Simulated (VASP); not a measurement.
A run of VASP 6.6.1 is set up as follows.

INCAR

```
PREC = Accurate ; ENCUT = 520
EDIFF = 1E-7 ; ISMEAR = 0
SIGMA = 0.02 ; LREAL = F
LASPH = T ; NELM = 100
ALGO = Normal ; ISIF = 2
LWAVE = F ; LCHARG = F
GGA = PE ; NBANDS = 25
```

The input KPOINTS:

```
Automatic mesh
0
Gamma
  6 6 6
```

POSCAR

```
BaLiF3
1.0
    4.0347118235      0.0000000000      0.0000000000
    0.0000000000      4.0347118235      0.0000000000
    0.0000000000      0.0000000000      4.0347118235
Ba Li F
1 1 3
Direct
    0.0000000000      0.0000000000      0.0000000000
    0.5000000000      0.5000000000      0.5000000000
    0.0000000000      0.5000000000      0.5000000000
    0.5000000000      0.5000000000      0.0000000000
    0.5000000000      0.0000000000      0.5000000000
```

Potentials or basis: VASP PAW PBE potentials, release 64 (Ba_sv, Li_sv, F).

Run with:

```sh
$ cat potpaw_PBE.64/Ba_sv/POTCAR potpaw_PBE.64/Li_sv/POTCAR potpaw_PBE.64/F/POTCAR > POTCAR
$ mpirun -np 1 vasp_std > vasp.out
```

Q: Estimate the band gap on the k mesh.

A: 6.60 eV, direct.

Caveat: spin-orbit coupling is left out, which moves the levels of the heavy elements. A k mesh can miss the band edges.

Cost: the PBE single point behind this (5 atoms in its input) took 27 s of wall time on one MPI rank of Intel Xeon Platinum 8488C (Sapphire Rapids). The host was shared, so the time is rough.
